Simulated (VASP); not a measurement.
# VOF3 (Pna2_1) in VASP: electric field gradients with r2SCAN

Aim: the electric field gradients of VOF3 with r2SCAN.

All numbers are computed with VASP 6.6.1; they aren't measurements. Logs are shortened: lines on timing, memory, paths and dates and some standing lists are left out, and cuts for length are marked.

## 1. The cell of the first run

Symmetry: Pna2_1, No. 33, orthorhombic system. The conventional cell has a = 10.072 Å, b = 5.650 Å, c = 4.914 Å, α = 90.00°, β = 90.00°, γ = 90.00°. V (site symmetry 1) has 1 O at 1.61 Å and 4 F at 1.77 to 2.04 Å within 2.1 Å. O (site symmetry 1) has 1 V at 1.61 Å within 2.1 Å. F (site symmetry 1) has 1 V at 1.78 Å within 2.4 Å. F (site symmetry 1) has 2 V at 1.94 to 2.04 Å and 6 F at 2.57 to 3.22 Å and 4 O at 2.70 to 2.90 Å within 3.3 Å. Within 2.4 Å of F (site symmetry 1) lie 1 V at 1.77 Å.

## 2. Electric field gradients, r2SCAN

POSCAR

```
VOF3
1.0
   10.0716590000      0.0000000000      0.0000000000
    0.0000000000      5.6502240000      0.0000000000
    0.0000000000      0.0000000000      4.9142180000
V O F
4 4 12
Direct
    0.2597880000      0.1147520000      0.4686830000
    0.7597880000      0.3852480000      0.4686830000
    0.2402120000      0.6147520000      0.9686830000
    0.7402120000      0.8852480000      0.9686830000
    0.8155790000      0.1876900000      0.2609040000
    0.3155790000      0.3123100000      0.2609040000
    0.1844210000      0.8123100000      0.7609040000
    0.6844210000      0.6876900000      0.7609040000
    0.0993980000      0.5549580000      0.1752450000
    0.5993980000      0.9450420000      0.1752450000
    0.3105690000      0.8251750000      0.2452640000
    0.8105690000      0.6748250000      0.2452640000
    0.0971670000      0.0583040000      0.3468660000
    0.5971670000      0.4416960000      0.3468660000
    0.4006020000      0.0549580000      0.6752450000
    0.9006020000      0.4450420000      0.6752450000
    0.1894310000      0.3251750000      0.7452640000
    0.6894310000      0.1748250000      0.7452640000
    0.9028330000      0.9416960000      0.8468660000
    0.4028330000      0.5583040000      0.8468660000
```

INCAR.step1

```
SYSTEM = VOF3
  PREC = Accurate
  ENCUT = 520
  ISMEAR = -1
  SIGMA = 0.02
  LREAL = Auto
  LASPH = .TRUE.
  NELM = 100
  NBANDS = 96
  GGA = PE
  ALGO = Normal
  EDIFF = 1E-4
  LWAVE = .TRUE.
  LCHARG = .FALSE.
```

INCAR.step2

```
SYSTEM = VOF3
  PREC = Accurate
  ENCUT = 520
  EDIFF = 1E-8
  ISMEAR = -1
  SIGMA = 0.02
  LREAL = Auto
  LASPH = .TRUE.
  NELM = 100
  ALGO = Normal
  ISIF = 2
  LWAVE = .FALSE.
  LCHARG = .FALSE.
  METAGGA = R2SCAN
  LMIXTAU = .TRUE.
  LEFG = .TRUE.
  NBANDS = 96
  ISTART = 1
```

KPOINTS

```
regular mesh
0
G
  3 4 5
  0 0 0
```

Potentials or basis: VASP PAW PBE potentials, release 64 (V_sv, O, F).

Started as:

```sh
cat potpaw_PBE.64/V_sv/POTCAR potpaw_PBE.64/O/POTCAR potpaw_PBE.64/F/POTCAR > POTCAR
cp INCAR.step1 INCAR
mpirun -np 1 vasp_std > vasp.out
cp INCAR.step2 INCAR
mpirun -np 1 vasp_std > vasp.out
```

OUTCAR:

```text
SYSTEM = VOF3
   PREC = Accurate
   ENCUT = 520
   EDIFF = 1E-8
   ISMEAR = -1
   LREAL = Auto
   LASPH = .TRUE.
   NELM = 100
   ISIF = 2
   METAGGA = R2SCAN
   ISTART = 1

 ion  position               nearest neighbor table
   1  0.260  0.115  0.469-   6 1.61  13 1.77  15 1.78  17 1.94  11 2.04   7 2.36
   2  0.760  0.385  0.469-   5 1.61  14 1.77  16 1.78  18 1.94  12 2.04   8 2.36
   3  0.240  0.615  0.969-   7 1.61  20 1.77   9 1.78  11 1.94  17 2.04   6 2.36
   4  0.740  0.885  0.969-   8 1.61  19 1.77  10 1.78  12 1.94  18 2.04   5 2.36
   5  0.816  0.188  0.261-   2 1.61   4 2.36
   6  0.316  0.312  0.261-   1 1.61   3 2.36
   7  0.184  0.812  0.761-   3 1.61   1 2.36
   8  0.684  0.688  0.761-   4 1.61   2 2.36
   9  0.099  0.555  0.175-   3 1.78
  10  0.599  0.945  0.175-   4 1.78
  11  0.311  0.825  0.245-   3 1.94   1 2.04
  12  0.811  0.675  0.245-   4 1.94   2 2.04
  13  0.097  0.058  0.347-   1 1.77
  14  0.597  0.442  0.347-   2 1.77
  15  0.401  0.055  0.675-   1 1.78
  16  0.901  0.445  0.675-   2 1.78
  17  0.189  0.325  0.745-   1 1.94   3 2.04
  18  0.689  0.175  0.745-   2 1.94   4 2.04
  19  0.903  0.942  0.847-   4 1.77
  20  0.403  0.558  0.847-   3 1.77

  LATTYP: Found a simple orthorhombic cell.
 ALAT       =     4.9142180000
 B/A-ratio  =     1.1497707265
 C/A-ratio  =     2.0494937343

  Lattice vectors:

 A1 = (   0.0000000000,   0.0000000000,  -4.9142180000)
 A2 = (   0.0000000000,   5.6502240000,   0.0000000000)
 A3 = (  10.0716590000,   0.0000000000,   0.0000000000)

Analysis of symmetry for initial positions (statically):
=====================================================================
 Subroutine PRICEL returns:
 Original cell was already a primitive cell.

 Routine SETGRP: Setting up the symmetry group for a
 simple orthorhombic supercell.

 Subroutine GETGRP returns: Found  4 space group operations
 (whereof  1 operations were pure point group operations)
 out of a pool of  8 trial point group operations.

[... 206 lines left out ...]
      5     -42.1591      2.00000
      6     -42.1590      2.00000
[... 1699 lines left out ...]
     91       1.6837      0.00000
     92       1.6875      0.00000
 [bands above 92 left out]

------------------------ aborting loop because EDIFF is reached ----------------------------------------

  FORCE on cell =-STRESS in cart. coord.  units (eV):
  Direction    XX          YY          ZZ          XY          YZ          ZX
  --------------------------------------------------------------------------------------
  -------------------------------------------------------------------------------------
  Total      -13.1420703    -11.0130448    -11.4701649      0.0000000      0.0000000      0.0000000
  in kB      -75.2927694    -63.0952827    -65.7141883      0.0000000      0.0000000      0.0000000
  external PRESSURE =     -68.0340801 kB  Pullay stress =       0.0000000 kB

 VOLUME and BASIS-vectors are now :
 -----------------------------------------------------------------------------
  energy-cutoff  :      520.00
  volume of cell :      279.65
      direct lattice vectors                 reciprocal lattice vectors
    10.071659000  0.000000000  0.000000000     0.099288508  0.000000000  0.000000000
     0.000000000  5.650224000  0.000000000     0.000000000  0.176984134  0.000000000
     0.000000000  0.000000000  4.914218000     0.000000000  0.000000000  0.203491176

 POSITION                                       TOTAL-FORCE (eV/Angst)
 -----------------------------------------------------------------------------------
      2.61650      0.64837      2.30321         0.236644      0.598955     -0.473436
      7.65233      2.17674      2.30321         0.236644     -0.598955     -0.473436
      2.41933      3.47349      4.76032        -0.236644      0.598955     -0.473436
      7.45516      5.00185      4.76032        -0.236644     -0.598955     -0.473436
      8.21423      1.06049      1.28214        -0.536253      0.853053      0.791735
      3.17840      1.76462      1.28214        -0.536253     -0.853053      0.791735
[... 12 lines left out ...]
      9.09303      5.32079      4.16168        -0.860752     -0.187376      0.342017
      4.05720      3.15454      4.16168        -0.860752      0.187376      0.342017
 -----------------------------------------------------------------------------------
    total drift:                                0.000000      0.000000     -0.030994

  FREE ENERGIE OF THE ION-ELECTRON SYSTEM (eV)
  ---------------------------------------------------
  free  energy   TOTEN  =      -173.0513316215 eV

  energy  without entropy=     -173.0513316215  energy(sigma->0) =     -173.05133162

 Electric field gradients (V/A^2)
---------------------------------------------------------------------
 ion       V_xx      V_yy      V_zz      V_xy      V_xz      V_yz
---------------------------------------------------------------------
   1     -52.115    39.694    12.421   -32.507   -49.890    59.029
   2     -52.115    39.694    12.421    32.507   -49.890   -59.029
   3     -52.115    39.694    12.421    32.507    49.890    59.029
   4     -52.115    39.694    12.421   -32.507    49.890   -59.029
   5     -26.536    18.810     7.726    12.886   -18.623   -20.609
   6     -26.536    18.810     7.726   -12.886   -18.623    20.609
[... 12 lines left out ...]
  19      63.022   -40.403   -22.618    -7.574   -31.309   -36.951
  20      63.022   -40.403   -22.618     7.574   -31.309    36.951
---------------------------------------------------------------------

 Electric field gradients after diagonalization (V/A^2)
 (convention: |V_zz| > |V_xx| > |V_yy|)
----------------------------------------------------------------------
 ion       V_xx      V_yy      V_zz     asymmetry (V_yy - V_xx)/ V_zz
----------------------------------------------------------------------
   1     -79.264   -27.754   107.018       0.481
   2     -79.264   -27.754   107.018       0.481
   3     -79.264   -27.754   107.018       0.481
   4     -79.264   -27.754   107.018       0.481
   5     -35.000    -6.534    41.535       0.685
   6     -35.000    -6.534    41.535       0.685
[... 12 lines left out ...]
  19      73.428     0.930   -74.358       0.975
  20      73.428     0.930   -74.358       0.975
----------------------------------------------------------------------

           NMR quadrupolar parameters

 Cq : quadrupolar parameter    Cq=e*Q*V_zz/h
 eta: asymmetry parameters     (V_yy - V_xx)/ V_zz
 Q  : nuclear electric quadrupole moment in mb (millibarn)
----------------------------------------------------------------------
 ion       Cq(MHz)       eta       Q (mb)
----------------------------------------------------------------------
   1       0.259       0.481       1.000
   2       0.259       0.481       1.000
   3       0.259       0.481       1.000
   4       0.259       0.481       1.000
   5       0.100       0.685       1.000
   6       0.100       0.685       1.000
[... 12 lines left out ...]
  19      -0.180       0.975       1.000
  20      -0.180       0.975       1.000
----------------------------------------------------------------------
```

OSZICAR.step1:

```text
N       E                     dE             d eps       ncg     rms          rms(c)
DAV:   1     0.197416579502E+04    0.19742E+04   -0.94622E+04  3632   0.169E+03
DAV:   2     0.560763555920E+02   -0.19181E+04   -0.18056E+04  3744   0.485E+02
DAV:   3    -0.171390514326E+03   -0.22747E+03   -0.22554E+03  3672   0.172E+02
DAV:   4    -0.176279553866E+03   -0.48890E+01   -0.48807E+01  4024   0.280E+01
DAV:   5    -0.176360077280E+03   -0.80523E-01   -0.80494E-01  3848   0.381E+00    0.867E+01
DAV:   6    -0.159747263701E+03    0.16613E+02   -0.29805E+02  4576   0.989E+01    0.664E+01
DAV:   7    -0.151488363504E+03    0.82589E+01   -0.31583E+02  4056   0.126E+02    0.483E+01
DAV:   8    -0.134376461728E+03    0.17112E+02   -0.26656E+01  3544   0.296E+01    0.186E+01
DAV:   9    -0.129878154154E+03    0.44983E+01   -0.80936E+00  4560   0.141E+01    0.596E+00
DAV:  10    -0.129588575687E+03    0.28958E+00   -0.10600E+00  4216   0.443E+00    0.324E+00
DAV:  11    -0.129524832277E+03    0.63743E-01   -0.50125E-01  4448   0.452E+00    0.244E+00
DAV:  12    -0.129487817497E+03    0.37015E-01   -0.15582E-01  4992   0.231E+00    0.873E-01
DAV:  13    -0.129484534245E+03    0.32833E-02   -0.35418E-02  3624   0.900E-01    0.601E-01
DAV:  14    -0.129479145392E+03    0.53889E-02   -0.72685E-03  4048   0.569E-01    0.217E-01
DAV:  15    -0.129479001508E+03    0.14388E-03   -0.19834E-03  3664   0.209E-01    0.183E-01
DAV:  16    -0.129478777595E+03    0.22391E-03   -0.95776E-04  3824   0.193E-01    0.689E-02
DAV:  17    -0.129478782573E+03   -0.49776E-05   -0.10319E-04  2088   0.662E-02
   1 F= -.12947878E+03 E0= -.12947878E+03  d E =-.784334E-15
```

It took 63 min on 1 thread of Intel Xeon Platinum 8375C at 2.90GHz (Ice Lake), shared host; peak memory 0.56 GiB.

Results:

| Property | Result |
| --- | --- |
| Free energy | -173.0513 eV |
| Pressure | -6.8 GPa |
| Largest force | 1.281 eV/Å |
| Band gap on the k mesh | 3.11 eV |
| Largest electric field gradient by atom | V +107.0; O +41.5; F -79.3, +136.5, -74.4 (each value once) V/Å² |

Forces in eV/Å, atoms in the order of the input:
```
V    0.237  0.599 -0.473
V    0.237 -0.599 -0.473
V   -0.237  0.599 -0.473
V   -0.237 -0.599 -0.473
O   -0.536  0.853  0.792
O   -0.536 -0.853  0.792
O    0.536 -0.853  0.792
O    0.536  0.853  0.792
F    0.749  0.065 -0.523
F    0.749 -0.065 -0.523
F   -0.365 -0.011 -0.137
F   -0.365  0.011 -0.137
F    0.861  0.187  0.342
F    0.861 -0.187  0.342
F   -0.749  0.065 -0.523
F   -0.749 -0.065 -0.523
F    0.365 -0.011 -0.137
F    0.365  0.011 -0.137
F   -0.861 -0.187  0.342
F   -0.861  0.187  0.342
```

Stress tensor (GPa, compression positive):
```
-7.53  0.00  0.00
 0.00 -6.31  0.00
 0.00  0.00 -6.57
```

Electric field gradients, principal values (V/Å²):
| atom | least | middle | greatest (by size) |
| --- | --- | --- | --- |
| 1 V | -27.754 | -79.264 | 107.018 |
| 2 V | -27.754 | -79.264 | 107.018 |
| 3 V | -27.754 | -79.264 | 107.018 |
| 4 V | -27.754 | -79.264 | 107.018 |
| 5 O | -6.534 | -35.000 | 41.535 |
| 6 O | -6.534 | -35.000 | 41.535 |
| 7 O | -6.534 | -35.000 | 41.535 |
| 8 O | -6.534 | -35.000 | 41.535 |
| 9 F | 6.027 | 73.274 | -79.301 |
| 10 F | 6.027 | 73.274 | -79.301 |
| 11 F | -54.501 | -81.976 | 136.477 |
| 12 F | -54.501 | -81.976 | 136.477 |
| 13 F | 0.930 | 73.428 | -74.358 |
| 14 F | 0.930 | 73.428 | -74.358 |
| 15 F | 6.027 | 73.274 | -79.301 |
| 16 F | 6.027 | 73.274 | -79.301 |
| 17 F | -54.501 | -81.976 | 136.477 |
| 18 F | -54.501 | -81.976 | 136.477 |
| 19 F | 0.930 | 73.428 | -74.358 |
| 20 F | 0.930 | 73.428 | -74.358 |

Caveat: the cell stands under tension; without QUAD_EFG the Cq values of the log hold for a quadrupole moment of 1 mb, not for the nuclei; the PAW data sets were made with another functional, which shifts forces and pressure a little.
